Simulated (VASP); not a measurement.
# TlCl (Pm-3m) in VASP: single point with PBE

Aim: the single point of TlCl with PBE.

All numbers are computed with VASP 6.6.1; they aren't measurements. Logs are shortened: lines on timing, memory, paths and dates and some standing lists are left out, and cuts for length are marked.

## 1. The cell of the first run

The structure is cubic, space group Pm-3m (No. 221). The conventional cell has a = 3.900 Å, b = 3.900 Å, c = 3.900 Å, α = 90.00°, β = 90.00°, γ = 90.00°. Within 4.4 Å of Tl (site symmetry m-3m) lie 8 Cl at 3.38 Å and 6 Tl at 3.90 Å. Within 4.4 Å of Cl (site symmetry m-3m) lie 8 Tl at 3.38 Å and 6 Cl at 3.90 Å.

## 2. Single point, PBE

Contents of INCAR:

```
ALGO = Normal ; EDIFF = 1E-6
ENCUT = 500 ; GGA = PE
GGA_COMPAT = F ; ISIF = 2
ISMEAR = 0 ; LASPH = T
LCHARG = F ; LREAL = F
LWAVE = F ; NBANDS = 17
NELM = 120 ; PREC = Accurate
SIGMA = 0.02
```

Contents of KPOINTS:

```
k-points
0
Gamma
  6 6 6
```

Contents of POSCAR:

```
TlCl
1.0
    3.9000546012      0.0000000000      0.0000000000
    0.0000000000      3.9000546012      0.0000000000
    0.0000000000      0.0000000000      3.9000546012
Tl Cl
1 1
Direct
    0.0000000000      0.0000000000      0.0000000000
    0.5000000000      0.5000000000      0.5000000000
```

Potentials or basis: VASP PAW PBE potentials, release 64 (Tl_d, Cl).

Run with:

```console
$ cat potpaw_PBE.64/Tl_d/POTCAR potpaw_PBE.64/Cl/POTCAR > POTCAR
$ mpirun -np 1 vasp_std > vasp.out
```

OUTCAR:

```text
EDIFF = 1E-6
   ENCUT = 500
   GGA = PE
   ISIF = 2
   ISMEAR = 0
   LASPH = T
   LREAL = F
   NELM = 120
   PREC = Accurate

 ion  position               nearest neighbor table
   1  0.000  0.000  0.000-   2 3.38   2 3.38   2 3.38   2 3.38   2 3.38   2 3.38   2 3.38   2 3.38

   2  0.500  0.500  0.500-   1 3.38   1 3.38   1 3.38   1 3.38   1 3.38   1 3.38   1 3.38   1 3.38

  LATTYP: Found a simple cubic cell.
 ALAT       =     3.9000546012

  Lattice vectors:

 A1 = (   3.9000546012,   0.0000000000,   0.0000000000)
 A2 = (   0.0000000000,   3.9000546012,   0.0000000000)
 A3 = (   0.0000000000,   0.0000000000,   3.9000546012)

Analysis of symmetry for initial positions (statically):
=====================================================================
 Subroutine PRICEL returns:
 Original cell was already a primitive cell.

 Routine SETGRP: Setting up the symmetry group for a
 simple cubic supercell.

 Subroutine GETGRP returns: Found 48 space group operations
 (whereof 48 operations were pure point group operations)
 out of a pool of 48 trial point group operations.

The static configuration has the point symmetry O_h .

Analysis of symmetry for dynamics (positions and initial velocities):
=====================================================================
 Subroutine PRICEL returns:
 Original cell was already a primitive cell.

 Routine SETGRP: Setting up the symmetry group for a
 simple cubic supercell.

 Subroutine GETGRP returns: Found 48 space group operations
 (whereof 48 operations were pure point group operations)
 out of a pool of 48 trial point group operations.

The dynamic configuration has the point symmetry O_h .

 Subroutine INISYM returns: Found 48 space group operations
 (whereof 48 operations are pure point group operations),
 and found     1 'primitive' translations

----------------------------------------------------------------------------------------

                                     Primitive cell

  volume of cell :      59.3215

  direct lattice vectors                    reciprocal lattice vectors
     3.900054601  0.000000000  0.000000000     0.256406667  0.000000000  0.000000000
     0.000000000  3.900054601  0.000000000     0.000000000  0.256406667  0.000000000
     0.000000000  0.000000000  3.900054601     0.000000000  0.000000000  0.256406667

  length of vectors
     3.900054601  3.900054601  3.900054601     0.256406667  0.256406667  0.256406667

  position of ions in fractional coordinates (direct lattice)
     0.000000000  0.000000000  0.000000000
     0.500000000  0.500000000  0.500000000

  ion indices of the primitive-cell ions
   primitive index   ion index
                 1           1
                 2           2

----------------------------------------------------------------------------------------

 KPOINTS: k-points

Automatic generation of k-mesh.
 Grid dimensions read from file:
 generate k-points for:    6    6    6

 Generating k-lattice:

  Cartesian coordinates                     Fractional coordinates (reciprocal lattice)
     0.042734444  0.000000000  0.000000000     0.166666667  0.000000000  0.000000000
     0.000000000  0.042734444  0.000000000     0.000000000  0.166666667  0.000000000
     0.000000000  0.000000000  0.042734444     0.000000000  0.000000000  0.166666667

  Length of vectors
     0.042734444  0.042734444  0.042734444

  Shift w.r.t. Gamma in fractional coordinates (k-lattice)
     0.000000000  0.000000000  0.000000000

 Subroutine IBZKPT returns following result:
 ===========================================

 Found     20 irreducible k-points:

 Following reciprocal coordinates:
            Coordinates               Weight
  0.000000  0.000000  0.000000      1.000000
  0.166667  0.000000  0.000000      6.000000
  0.333333  0.000000  0.000000      6.000000
  0.500000  0.000000  0.000000      3.000000
  0.166667  0.166667  0.000000     12.000000
  0.333333  0.166667  0.000000     24.000000
[... 12 lines left out ...]
  0.500000  0.500000  0.333333      6.000000
  0.500000  0.500000  0.500000      1.000000
   k-points           NKPTS =     20   k-points in BZ     NKDIM =     20   number of bands    NBANDS=     17
   number of dos      NEDOS =    301   number of ions     NIONS =      2
   total plane-waves  NPLWV =  21952
   dimension x,y,z NGX =    28 NGY =   28 NGZ =   28
   dimension x,y,z NGXF=    56 NGYF=   56 NGZF=   56
   ions per type =               1   1
   NGX,Y,Z   is equivalent  to a cutoff of  11.94, 11.94, 11.94 a.u.
   NGXF,Y,Z  is equivalent  to a cutoff of  23.87, 23.87, 23.87 a.u.
 SYSTEM =  unknown system
   PREC   = accura    normal or accurate (medium, high low for compatibility)
   ISTART =      0    job   : 0-new  1-cont  2-samecut
   ICHARG =      2    charge: 1-file 2-atom 10-const
   ISPIN  =      1    spin polarized calculation?
   LNONCOLLINEAR =      F non collinear calculations
   LSORBIT =      F    spin-orbit coupling
   LASPH  =      T    aspherical Exc in radial PAW
   ENCUT  =  500.0 eV  36.75 Ry    6.06 a.u.   7.11  7.11  7.11*2*pi/ulx,y,z
   NELM   =    120;   NELMIN=  2; NELMDL= -5     # of ELM steps
   EDIFF  = 0.1E-05   stopping-criterion for ELM
   LREAL  =      F    real-space projection
   EDIFFG = 0.1E-04   stopping-criterion for IOM
   NSW    =      0    number of steps for IOM
   IBRION =     -1    ionic relax: 0-MD 1-quasi-New 2-CG
   NFREE  =      0    steps in history (QN), initial steepest desc. (CG)
   ISIF   =      2    stress and relaxation
   ISYM   =      2    0-nonsym 1-usesym 2-fastsym
   POTIM  = 0.5000    time-step for ionic-motion
   TEBEG  =    0.0;   TEEND  =   0.0 temperature during run
   PSTRESS=    0.0 pullay stress
   NELECT =      20.0000    total number of electrons
   NUPDOWN=      -1.0000    fix difference up-down
   EMIN   =  10.00;   EMAX   =-10.00  energy-range for DOS
   EFERMI =   0.00;   METHOD = LEGACY
   ISMEAR =     0;   SIGMA  =   0.02  broadening in eV -4-tet -1-fermi 0-gaus
   EFERMI_NEDOS =   21; number of points for ismear=-14 and -15
   IALGO  =     38    algorithm
   IMIX   =      4    mixing-type and parameters
     AMIX     =   0.40;   BMIX     =  1.00
     AMIX_MAG =   1.60;   BMIX_MAG =  1.00
  volume/ion in A,a.u.               =      29.66       200.16
  Fermi-wavevector in a.u.,A,eV,Ry     =   1.139412  2.153177 17.663897  1.298260
  Thomas-Fermi vector in A             =   2.276116
   LORBIT       =      0    0 simple, 1 ext, 2 COOP (PROOUT), +10 PAW based schemes
   GGA     = PE    functional components
   LHFCALC =     F    Hartree Fock is set to
   AEXX    =    0.0000 exact exchange contribution
   IVDW    =     0    specifies the selected vdW correction
   LEPSILON=     F    determine dielectric tensor
   LRPA    =     F    only Hartree local field effects (RPA)
 non-spin polarized calculation
 Gauss-broadening in eV      SIGMA  =   0.02
  energy-cutoff  :      500.00
  volume of cell :       59.32
 maximum number of plane-waves:      1532
   NGX = 15   NGY = 15   NGZ = 15

 number of electron      20.0000001 magnetization

 Free energy of the ion-electron system (eV)
  ---------------------------------------------------
  ext. energy  EPLUGINS =         0.00000000
  ---------------------------------------------------
  free energy    TOTEN  =        -6.01543843 eV

  energy without entropy =       -6.01543843  energy(sigma->0) =       -6.01543843

 E-fermi :   2.3363     XC(G=0):  -8.8905

 val. band max:        2.1576889041   @ k =   0.5000   0.0000   0.0000
 cond. band min:       4.3624122470   @ k =   0.5000   0.0000   0.0000
 fundamental gap:      2.2047233429
 Fermi energy:         2.3362741866

 k-point     1 :       0.0000    0.0000    0.0000
  band No.  band energies     occupation
      1     -11.3154      2.00000
      2      -7.6817      2.00000
      3      -7.6817      2.00000
      4      -7.4700      2.00000
      5      -7.4700      2.00000
      6      -7.4700      2.00000
[... 9 lines left out ...]
     16      14.1646      0.00000
     17      16.3308      0.00000

 k-point     2 :       0.1667    0.0000    0.0000
  band No.  band energies     occupation
      1     -11.2646      2.00000
      2      -7.6788      2.00000
      3      -7.6433      2.00000
      4      -7.4868      2.00000
      5      -7.4868      2.00000
      6      -7.4684      2.00000
[... 9 lines left out ...]
     16      15.4705      0.00000
     17      16.1076      0.00000

 k-point     3 :       0.3333    0.0000    0.0000
  band No.  band energies     occupation
      1     -11.1586      2.00000
      2      -7.6730      2.00000
      3      -7.5693      2.00000
      4      -7.5203      2.00000
      5      -7.5203      2.00000
      6      -7.4653      2.00000
[... 9 lines left out ...]
     16      14.4288      0.00000
     17      16.3416      0.00000

 k-point     4 :       0.5000    0.0000    0.0000
  band No.  band energies     occupation
      1     -11.1032      2.00000
      2      -7.6700      2.00000
      3      -7.5368      2.00000
      4      -7.5368      2.00000
      5      -7.5339      2.00000
      6      -7.4638      2.00000
[... 9 lines left out ...]
     16      15.6836      0.00000
     17      16.3381      0.00000
[... 263 lines left out ...]
      1     -10.9259      2.00000
      2      -7.5978      2.00000
      3      -7.5730      2.00000
      4      -7.5440      2.00000
      5      -7.4810      2.00000
      6      -7.4381      2.00000
[... 9 lines left out ...]
     16      14.1982      0.00000
     17      18.6734      0.00000

 k-point    19 :       0.5000    0.5000    0.3333
  band No.  band energies     occupation
      1     -10.8885      2.00000
      2      -7.5945      2.00000
      3      -7.5945      2.00000
      4      -7.5856      2.00000
      5      -7.4589      2.00000
      6      -7.4134      2.00000
[... 9 lines left out ...]
     16      14.4548      0.00000
     17      18.9646      0.00000

 k-point    20 :       0.5000    0.5000    0.5000
  band No.  band energies     occupation
      1     -10.8456      2.00000
      2      -7.6187      2.00000
      3      -7.6187      2.00000
      4      -7.6187      2.00000
      5      -7.4125      2.00000
      6      -7.4125      2.00000
[... 9 lines left out ...]
     16      14.7381      0.00000
     17      19.0808      0.00000

------------------------ aborting loop because EDIFF is reached ----------------------------------------

  FORCE on cell =-STRESS in cart. coord.  units (eV):
  Direction    XX          YY          ZZ          XY          YZ          ZX
  --------------------------------------------------------------------------------------
  -------------------------------------------------------------------------------------
  Total       -0.0223276     -0.0223276     -0.0223276     -0.0000000     -0.0000000      0.0000000
  in kB       -0.6030312     -0.6030312     -0.6030312     -0.0000000     -0.0000000      0.0000000
  external PRESSURE =      -0.6030312 kB  Pullay stress =       0.0000000 kB

 VOLUME and BASIS-vectors are now :
 -----------------------------------------------------------------------------
  energy-cutoff  :      500.00
  volume of cell :       59.32
      direct lattice vectors                 reciprocal lattice vectors
     3.900054601  0.000000000  0.000000000     0.256406667  0.000000000  0.000000000
     0.000000000  3.900054601  0.000000000     0.000000000  0.256406667  0.000000000
     0.000000000  0.000000000  3.900054601     0.000000000  0.000000000  0.256406667

 POSITION                                       TOTAL-FORCE (eV/Angst)
 -----------------------------------------------------------------------------------
      0.00000      0.00000      0.00000         0.000000      0.000000      0.000000
      1.95003      1.95003      1.95003         0.000000      0.000000      0.000000
 -----------------------------------------------------------------------------------
    total drift:                               -0.000000      0.000000      0.000000

  FREE ENERGIE OF THE ION-ELECTRON SYSTEM (eV)
  ---------------------------------------------------
  free  energy   TOTEN  =        -6.0154384258 eV

  energy  without entropy=       -6.0154384258  energy(sigma->0) =       -6.01543843
```

Wall time 6.5 s (1 thread of Intel Xeon 6975P-C (Granite Rapids), shared host); peak memory 0.15 GiB.

Results:

```
Free energy            : -6.0154 eV
Pressure               : -0.1 GPa
Band gap on the k mesh : 2.20 eV, direct
```

Caveat: spin-orbit coupling is left out, which moves the levels of the heavy elements. PBE gaps usually lie below the measured ones, often by a third to a half.
